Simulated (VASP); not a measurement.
MgAu, 2 atoms in the cell. The structure is cubic, space group Pm-3m (No. 221). Conventional cell: a = 3.274 Å, b = 3.274 Å, c = 3.274 Å, α = 90.00°, β = 90.00°, γ = 90.00°. Mg (site symmetry m-3m) is surrounded by 8 Au at 2.83 Å. Au (site symmetry m-3m) is surrounded by 8 Mg at 2.83 Å. The cell comes from a database or a generator and needn't be the stable form of this composition.

| Property | Result |
| --- | --- |
| Program | VASP 6.6.1 |
| Task | relaxation of cell and atoms |
| Functional | PBE |
| Potentials or basis | VASP PAW PBE potentials, release 64 (Mg, Au) |
| Cutoff | 600 eV |
| k mesh | 16 × 16 × 16 |
| Occupations | gaussian, width 0.1 eV |
| Spin | no spin polarisation |
| Dipole correction | no |
| Further INCAR settings | ALGO = Normal; EDIFF = 1e-06; IBRION = 2; EDIFFG = -0.01; NSW = 100; ISIF = 3 |

Potentials or basis: VASP PAW PBE potentials, release 64 (Mg, Au).

Command:

```bash
$ cat potpaw_PBE.64/Mg/POTCAR potpaw_PBE.64/Au/POTCAR > POTCAR
$ mpirun -np 1 vasp_std > vasp.out
```

Hardware: 1 thread of Intel(R) Xeon(R) Platinum 8488C (Sapphire Rapids), on a shared host.

Q: How long does it take, and how much memory?

A: Run time: 63 s on 1 thread of Intel(R) Xeon(R) Platinum 8488C (Sapphire Rapids), on a shared host, peak memory 0.24 GiB. Counts: scf iterations 23, k points 165, ion steps 3.
